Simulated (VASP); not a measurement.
# LuIO (P4/nmm) in VASP: further runs

Runs on LuIO. Level: PBEsol. Tasks: single point.

All numbers are computed with VASP 6.6.1; they aren't measurements. Logs are shortened: lines on timing, memory, paths and dates and some standing lists are left out, and cuts for length are marked.

## 1. Starting point

It takes space group P4/nmm (No. 129, tetragonal). The conventional cell has a = 3.893 Å, b = 3.893 Å, c = 9.271 Å, α = 90.00°, β = 90.00°, γ = 90.00°. Lu (site symmetry 4mm) is surrounded by 4 O at 2.22 Å. I (site symmetry 4mm) is surrounded by 4 Lu at 3.34 Å and 4 O at 3.55 Å. Around O (site symmetry -4m2) lie 4 Lu at 2.22 Å.

## 2. Single point, PBEsol

File INCAR:

```
SYSTEM = LuIO
PREC = Accurate ; ENCUT = 520
EDIFF = 1E-6 ; ISMEAR = -1
SIGMA = 0.1 ; LREAL = .FALSE.
LASPH = .TRUE. ; NELM = 100
ALGO = Normal ; ISIF = 2
LWAVE = .FALSE. ; LCHARG = .TRUE.
GGA = PS ; LELF = .TRUE.
LVHAR = .TRUE. ; NBANDS = 47
```

File KPOINTS:

```
Automatic mesh
0
G
  5 5 2
  0 0 0
```

File POSCAR:

```
LuIO
1.0
    3.8931030000      0.0000000000      0.0000000000
    0.0000000000      3.8931030000      0.0000000000
    0.0000000000      0.0000000000      9.2714060000
Lu I O
2 2 2
Direct
    0.7500000000      0.7500000000      0.3838600000
    0.2500000000      0.2500000000      0.6161400000
    0.2500000000      0.2500000000      0.1791800000
    0.7500000000      0.7500000000      0.8208200000
    0.7500000000      0.2500000000      0.5000000000
    0.2500000000      0.7500000000      0.5000000000
```

Potentials or basis: VASP PAW PBE potentials, release 64 (Lu, I, O).

The run is started by

```sh
$ cat potpaw_PBE.64/Lu/POTCAR potpaw_PBE.64/I/POTCAR potpaw_PBE.64/O/POTCAR > POTCAR
$ mpirun -np 1 vasp_std > vasp.out
```

OUTCAR:

```text
SYSTEM = LuIO
   PREC = Accurate
   ENCUT = 520
   EDIFF = 1E-6
   ISMEAR = -1
   LREAL = .FALSE.
   LASPH = .TRUE.
   NELM = 100
   ISIF = 2
   GGA = PS

 ion  position               nearest neighbor table
   1  0.750  0.750  0.384-   5 2.22   6 2.22   5 2.22   6 2.22   3 3.34   3 3.34   3 3.34   3 3.34
                             2 3.50   2 3.50   2 3.50   2 3.50
   2  0.250  0.250  0.616-   5 2.22   6 2.22   6 2.22   5 2.22   4 3.34   4 3.34   4 3.34   4 3.34
                             1 3.50   1 3.50   1 3.50   1 3.50
   3  0.250  0.250  0.179-   1 3.34   1 3.34   1 3.34   1 3.34
   4  0.750  0.750  0.821-   2 3.34   2 3.34   2 3.34   2 3.34
   5  0.750  0.250  0.500-   1 2.22   2 2.22   1 2.22   2 2.22
   6  0.250  0.750  0.500-   1 2.22   2 2.22   2 2.22   1 2.22

  LATTYP: Found a simple tetragonal cell.
 ALAT       =     3.8931030000
 C/A-ratio  =     2.3814951724

  Lattice vectors:

 A1 = (   3.8931030000,   0.0000000000,   0.0000000000)
 A2 = (   0.0000000000,   3.8931030000,   0.0000000000)
 A3 = (   0.0000000000,   0.0000000000,   9.2714060000)

Analysis of symmetry for initial positions (statically):
=====================================================================
 Subroutine PRICEL returns:
 Original cell was already a primitive cell.

 Routine SETGRP: Setting up the symmetry group for a
 simple tetragonal supercell.

 Subroutine GETGRP returns: Found 16 space group operations
 (whereof  4 operations were pure point group operations)
 out of a pool of 16 trial point group operations.

The static configuration has the point symmetry C_2h.
 The point group associated with its full space group is D_4h.

Analysis of symmetry for dynamics (positions and initial velocities):
=====================================================================
 Subroutine PRICEL returns:
 Original cell was already a primitive cell.

 Routine SETGRP: Setting up the symmetry group for a
 simple tetragonal supercell.

 Subroutine GETGRP returns: Found 16 space group operations
 (whereof  4 operations were pure point group operations)
 out of a pool of 16 trial point group operations.

The dynamic configuration has the point symmetry C_2h.
 The point group associated with its full space group is D_4h.

 Subroutine INISYM returns: Found 16 space group operations
 (whereof  4 operations are pure point group operations),
 and found     1 'primitive' translations

----------------------------------------------------------------------------------------

                                     Primitive cell

  volume of cell :     140.5198

  direct lattice vectors                    reciprocal lattice vectors
     3.893103000  0.000000000  0.000000000     0.256864511  0.000000000  0.000000000
     0.000000000  3.893103000  0.000000000     0.000000000  0.256864511  0.000000000
     0.000000000  0.000000000  9.271406000     0.000000000  0.000000000  0.107858506

  length of vectors
     3.893103000  3.893103000  9.271406000     0.256864511  0.256864511  0.107858506

  position of ions in fractional coordinates (direct lattice)
     0.750000000  0.750000000  0.383860000
     0.250000000  0.250000000  0.616140000
     0.250000000  0.250000000  0.179180000
     0.750000000  0.750000000  0.820820000
     0.750000000  0.250000000  0.500000000
     0.250000000  0.750000000  0.500000000

  ion indices of the primitive-cell ions
   primitive index   ion index
                 1           1
                 2           2
                 3           3
                 4           4
                 5           5
                 6           6

----------------------------------------------------------------------------------------

 KPOINTS: Automatic mesh

Automatic generation of k-mesh.
 Grid dimensions read from file:
 generate k-points for:    5    5    2

 Generating k-lattice:

  Cartesian coordinates                     Fractional coordinates (reciprocal lattice)
     0.051372902  0.000000000  0.000000000     0.200000000  0.000000000  0.000000000
     0.000000000  0.051372902  0.000000000     0.000000000  0.200000000  0.000000000
     0.000000000  0.000000000  0.053929253     0.000000000  0.000000000  0.500000000

  Length of vectors
     0.051372902  0.051372902  0.053929253

  Shift w.r.t. Gamma in fractional coordinates (k-lattice)
     0.000000000  0.000000000  0.000000000

 Subroutine IBZKPT returns following result:
 ===========================================

 Found     12 irreducible k-points:

 Following reciprocal coordinates:
            Coordinates               Weight
  0.000000  0.000000  0.000000      1.000000
  0.200000  0.000000  0.000000      4.000000
  0.400000  0.000000  0.000000      4.000000
  0.200000  0.200000  0.000000      4.000000
  0.400000  0.200000  0.000000      8.000000
  0.400000  0.400000  0.000000      4.000000
  0.000000  0.000000  0.500000      1.000000
  0.200000  0.000000  0.500000      4.000000
  0.400000  0.000000  0.500000      4.000000
  0.200000  0.200000  0.500000      4.000000
  0.400000  0.200000  0.500000      8.000000
  0.400000  0.400000  0.500000      4.000000
   k-points           NKPTS =     12   k-points in BZ     NKDIM =     12   number of bands    NBANDS=     47
   number of dos      NEDOS =    301   number of ions     NIONS =      6
   total plane-waves  NPLWV =  63000
   dimension x,y,z NGX =    30 NGY =   30 NGZ =   70
   dimension x,y,z NGXF=    60 NGYF=   60 NGZF=  140
   ions per type =               2   2   2
   NGX,Y,Z   is equivalent  to a cutoff of  12.81, 12.81, 12.55 a.u.
   NGXF,Y,Z  is equivalent  to a cutoff of  25.62, 25.62, 25.10 a.u.
 SYSTEM =  LuIO
   PREC   = accura    normal or accurate (medium, high low for compatibility)
   ISTART =      0    job   : 0-new  1-cont  2-samecut
   ICHARG =      2    charge: 1-file 2-atom 10-const
   ISPIN  =      1    spin polarized calculation?
   LNONCOLLINEAR =      F non collinear calculations
   LSORBIT =      F    spin-orbit coupling
   LASPH  =      T    aspherical Exc in radial PAW
   ENCUT  =  520.0 eV  38.22 Ry    6.18 a.u.   7.24  7.24 17.24*2*pi/ulx,y,z
   NELM   =    100;   NELMIN=  2; NELMDL= -5     # of ELM steps
   EDIFF  = 0.1E-05   stopping-criterion for ELM
   LREAL  =      F    real-space projection
   EDIFFG = 0.1E-04   stopping-criterion for IOM
   NSW    =      0    number of steps for IOM
   IBRION =     -1    ionic relax: 0-MD 1-quasi-New 2-CG
   NFREE  =      0    steps in history (QN), initial steepest desc. (CG)
   ISIF   =      2    stress and relaxation
   ISYM   =      2    0-nonsym 1-usesym 2-fastsym
   POTIM  = 0.5000    time-step for ionic-motion
   TEBEG  =    0.0;   TEEND  =   0.0 temperature during run
   PSTRESS=    0.0 pullay stress
   NELECT =      76.0000    total number of electrons
   NUPDOWN=      -1.0000    fix difference up-down
   EMIN   =  10.00;   EMAX   =-10.00  energy-range for DOS
   EFERMI =   0.00;   METHOD = LEGACY
   ISMEAR =    -1;   SIGMA  =   0.10  broadening in eV -4-tet -1-fermi 0-gaus
   EFERMI_NEDOS =   21; number of points for ismear=-14 and -15
   IALGO  =     38    algorithm
   IMIX   =      4    mixing-type and parameters
     AMIX     =   0.40;   BMIX     =  1.00
     AMIX_MAG =   1.60;   BMIX_MAG =  1.00
  volume/ion in A,a.u.               =      23.42       158.05
  Fermi-wavevector in a.u.,A,eV,Ry     =   1.333829  2.520572 24.206131  1.779100
  Thomas-Fermi vector in A             =   2.462657
   LORBIT       =      0    0 simple, 1 ext, 2 COOP (PROOUT), +10 PAW based schemes
   GGA     = PS    functional components
   LHFCALC =     F    Hartree Fock is set to
   AEXX    =    0.0000 exact exchange contribution
   IVDW    =     0    specifies the selected vdW correction
   LEPSILON=     F    determine dielectric tensor
   LRPA    =     F    only Hartree local field effects (RPA)
 non-spin polarized calculation
  energy-cutoff  :      520.00
  volume of cell :      140.52
 maximum number of plane-waves:      3798
 NGX is ok and might be reduce to    30
   NGX = 15   NGY = 15   NGZ = 35

 number of electron      75.9999992 magnetization

 Free energy of the ion-electron system (eV)
  ---------------------------------------------------
  ext. energy  EPLUGINS =         0.00000000
  ---------------------------------------------------
  free energy    TOTEN  =       -39.81692893 eV

  energy without entropy =      -39.81692880  energy(sigma->0) =      -39.81692886

 E-fermi :   4.2364     XC(G=0):  -9.9337

 val. band max:        2.6106106733   @ k =   0.4000   0.0000   0.0000
 cond. band min:       5.8002518864   @ k =   0.0000   0.0000   0.0000
 fundamental gap:      3.1896412131
 Fermi energy:         4.2363796565

 k-point     1 :       0.0000    0.0000    0.0000
  band No.  band energies     occupation
      1     -52.2340      2.00000
      2     -52.2126      2.00000
      3     -23.3034      2.00000
      4     -22.9600      2.00000
      5     -22.9600      2.00000
      6     -22.9587      2.00000
[... 39 lines left out ...]
     46       9.7853      0.00000
     47       9.8554      0.00000

 k-point     2 :       0.2000    0.0000    0.0000
  band No.  band energies     occupation
      1     -52.2311      2.00000
      2     -52.2138      2.00000
      3     -23.3022      2.00000
      4     -23.0791      2.00000
      5     -22.9424      2.00000
      6     -22.9198      2.00000
[... 39 lines left out ...]
     46       9.2665      0.00000
     47       9.5395      0.00000

 k-point     3 :       0.4000    0.0000    0.0000
  band No.  band energies     occupation
      1     -52.2243      2.00000
      2     -52.2177      2.00000
      3     -23.2961      2.00000
      4     -23.2274      2.00000
      5     -22.9160      2.00000
      6     -22.9070      2.00000
[... 39 lines left out ...]
     46       8.7608      0.00000
     47       8.9341      0.00000

 k-point     4 :       0.2000    0.2000    0.0000
  band No.  band energies     occupation
      1     -52.2286      2.00000
      2     -52.2146      2.00000
      3     -23.3006      2.00000
      4     -23.0828      2.00000
      5     -23.0446      2.00000
      6     -22.8991      2.00000
[... 39 lines left out ...]
     46       8.8121      0.00000
     47       9.1612      0.00000

 k-point     5 :       0.4000    0.2000    0.0000
  band No.  band energies     occupation
      1     -52.2229      2.00000
      2     -52.2175      2.00000
      3     -23.2948      2.00000
      4     -23.2267      2.00000
      5     -23.0102      2.00000
      6     -22.9654      2.00000
[... 39 lines left out ...]
     46       8.9756      0.00000
     47       9.1665      0.00000

 k-point     6 :       0.4000    0.4000    0.0000
  band No.  band energies     occupation
      1     -52.2198      2.00000
      2     -52.2178      2.00000
      3     -23.3020      2.00000
      4     -23.2717      2.00000
      5     -23.0553      2.00000
      6     -23.0305      2.00000
[... 39 lines left out ...]
     46       8.5896      0.00000
     47       9.5132      0.00000

 k-point     7 :       0.0000    0.0000    0.5000
  band No.  band energies     occupation
      1     -52.2340      2.00000
      2     -52.2126      2.00000
      3     -23.3034      2.00000
      4     -22.9600      2.00000
      5     -22.9600      2.00000
      6     -22.9587      2.00000
[... 39 lines left out ...]
     46       8.7477      0.00000
     47       9.3305      0.00000

 k-point     8 :       0.2000    0.0000    0.5000
  band No.  band energies     occupation
      1     -52.2311      2.00000
      2     -52.2138      2.00000
      3     -23.3022      2.00000
      4     -23.0791      2.00000
      5     -22.9424      2.00000
      6     -22.9198      2.00000
[... 39 lines left out ...]
     46       8.7221      0.00000
     47       9.5464      0.00000

 k-point     9 :       0.4000    0.0000    0.5000
  band No.  band energies     occupation
      1     -52.2243      2.00000
      2     -52.2177      2.00000
      3     -23.2961      2.00000
      4     -23.2274      2.00000
      5     -22.9160      2.00000
      6     -22.9069      2.00000
[... 39 lines left out ...]
     46       8.7582      0.00000
     47       8.9156      0.00000

 k-point    10 :       0.2000    0.2000    0.5000
  band No.  band energies     occupation
      1     -52.2286      2.00000
      2     -52.2146      2.00000
      3     -23.3006      2.00000
      4     -23.0829      2.00000
      5     -23.0446      2.00000
      6     -22.8991      2.00000
[... 39 lines left out ...]
     46       8.7856      0.00000
     47       8.8176      0.00000

 k-point    11 :       0.4000    0.2000    0.5000
  band No.  band energies     occupation
      1     -52.2229      2.00000
      2     -52.2175      2.00000
      3     -23.2948      2.00000
      4     -23.2267      2.00000
      5     -23.0102      2.00000
      6     -22.9654      2.00000
[... 39 lines left out ...]
     46       8.8332      0.00000
     47       9.0207      0.00000

 k-point    12 :       0.4000    0.4000    0.5000
  band No.  band energies     occupation
      1     -52.2198      2.00000
      2     -52.2178      2.00000
      3     -23.3020      2.00000
      4     -23.2717      2.00000
      5     -23.0553      2.00000
      6     -23.0305      2.00000
[... 39 lines left out ...]
     46       8.3853      0.00000
     47       9.7548      0.00000

------------------------ aborting loop because EDIFF is reached ----------------------------------------

  FORCE on cell =-STRESS in cart. coord.  units (eV):
  Direction    XX          YY          ZZ          XY          YZ          ZX
  --------------------------------------------------------------------------------------
  -------------------------------------------------------------------------------------
  Total       -3.3480742     -3.3480742     -2.1713402     -0.0000000     -0.0000000     -0.0000000
  in kB      -38.1740522    -38.1740522    -24.7571735     -0.0000000     -0.0000000     -0.0000000
  external PRESSURE =     -33.7017593 kB  Pullay stress =       0.0000000 kB

 VOLUME and BASIS-vectors are now :
 -----------------------------------------------------------------------------
  energy-cutoff  :      520.00
  volume of cell :      140.52
      direct lattice vectors                 reciprocal lattice vectors
     3.893103000  0.000000000  0.000000000     0.256864511  0.000000000  0.000000000
     0.000000000  3.893103000  0.000000000     0.000000000  0.256864511  0.000000000
     0.000000000  0.000000000  9.271406000     0.000000000  0.000000000  0.107858506

 POSITION                                       TOTAL-FORCE (eV/Angst)
 -----------------------------------------------------------------------------------
      2.91983      2.91983      3.55892         0.000000      0.000000      0.431505
      0.97328      0.97328      5.71248         0.000000     -0.000000     -0.431505
      0.97328      0.97328      1.66125        -0.000000      0.000000      0.205198
      2.91983      2.91983      7.61016        -0.000000      0.000000     -0.205198
      2.91983      0.97328      4.63570        -0.000000      0.000000     -0.000000
      0.97328      2.91983      4.63570        -0.000000      0.000000     -0.000000
 -----------------------------------------------------------------------------------
    total drift:                                0.000000      0.000000     -0.000000

  FREE ENERGIE OF THE ION-ELECTRON SYSTEM (eV)
  ---------------------------------------------------
  free  energy   TOTEN  =       -39.8169289326 eV

  energy  without entropy=      -39.8169287965  energy(sigma->0) =      -39.81692886
```

It took 1.7 min on 1 thread of Intel Xeon Platinum 8375C at 2.90GHz (Ice Lake), shared host; peak memory 0.28 GiB.

What came out:

* Free energy: -39.8169 eV
* Pressure: -3.4 GPa
* Largest force: 0.432 eV/Å
* Band gap on the k mesh: 3.19 eV, indirect (least direct gap 3.36 eV)

Forces in eV/Å, atoms in the order of the input:
```
Lu   0.000  0.000  0.432
Lu   0.000  0.000 -0.432
I    0.000  0.000  0.205
I    0.000  0.000 -0.205
O    0.000  0.000  0.000
O    0.000  0.000  0.000
```

Caveat: the PAW data sets were made with another functional, which shifts forces and pressure a little; spin-orbit coupling is left out, which moves the levels of the heavy elements; an odd mesh through Γ misses points on the zone boundary, where band edges often lie; this functional lacks dispersion, which binds the layers, so the pressure and a relaxed spacing across them are unreliable.

[end of part 1 of 2]
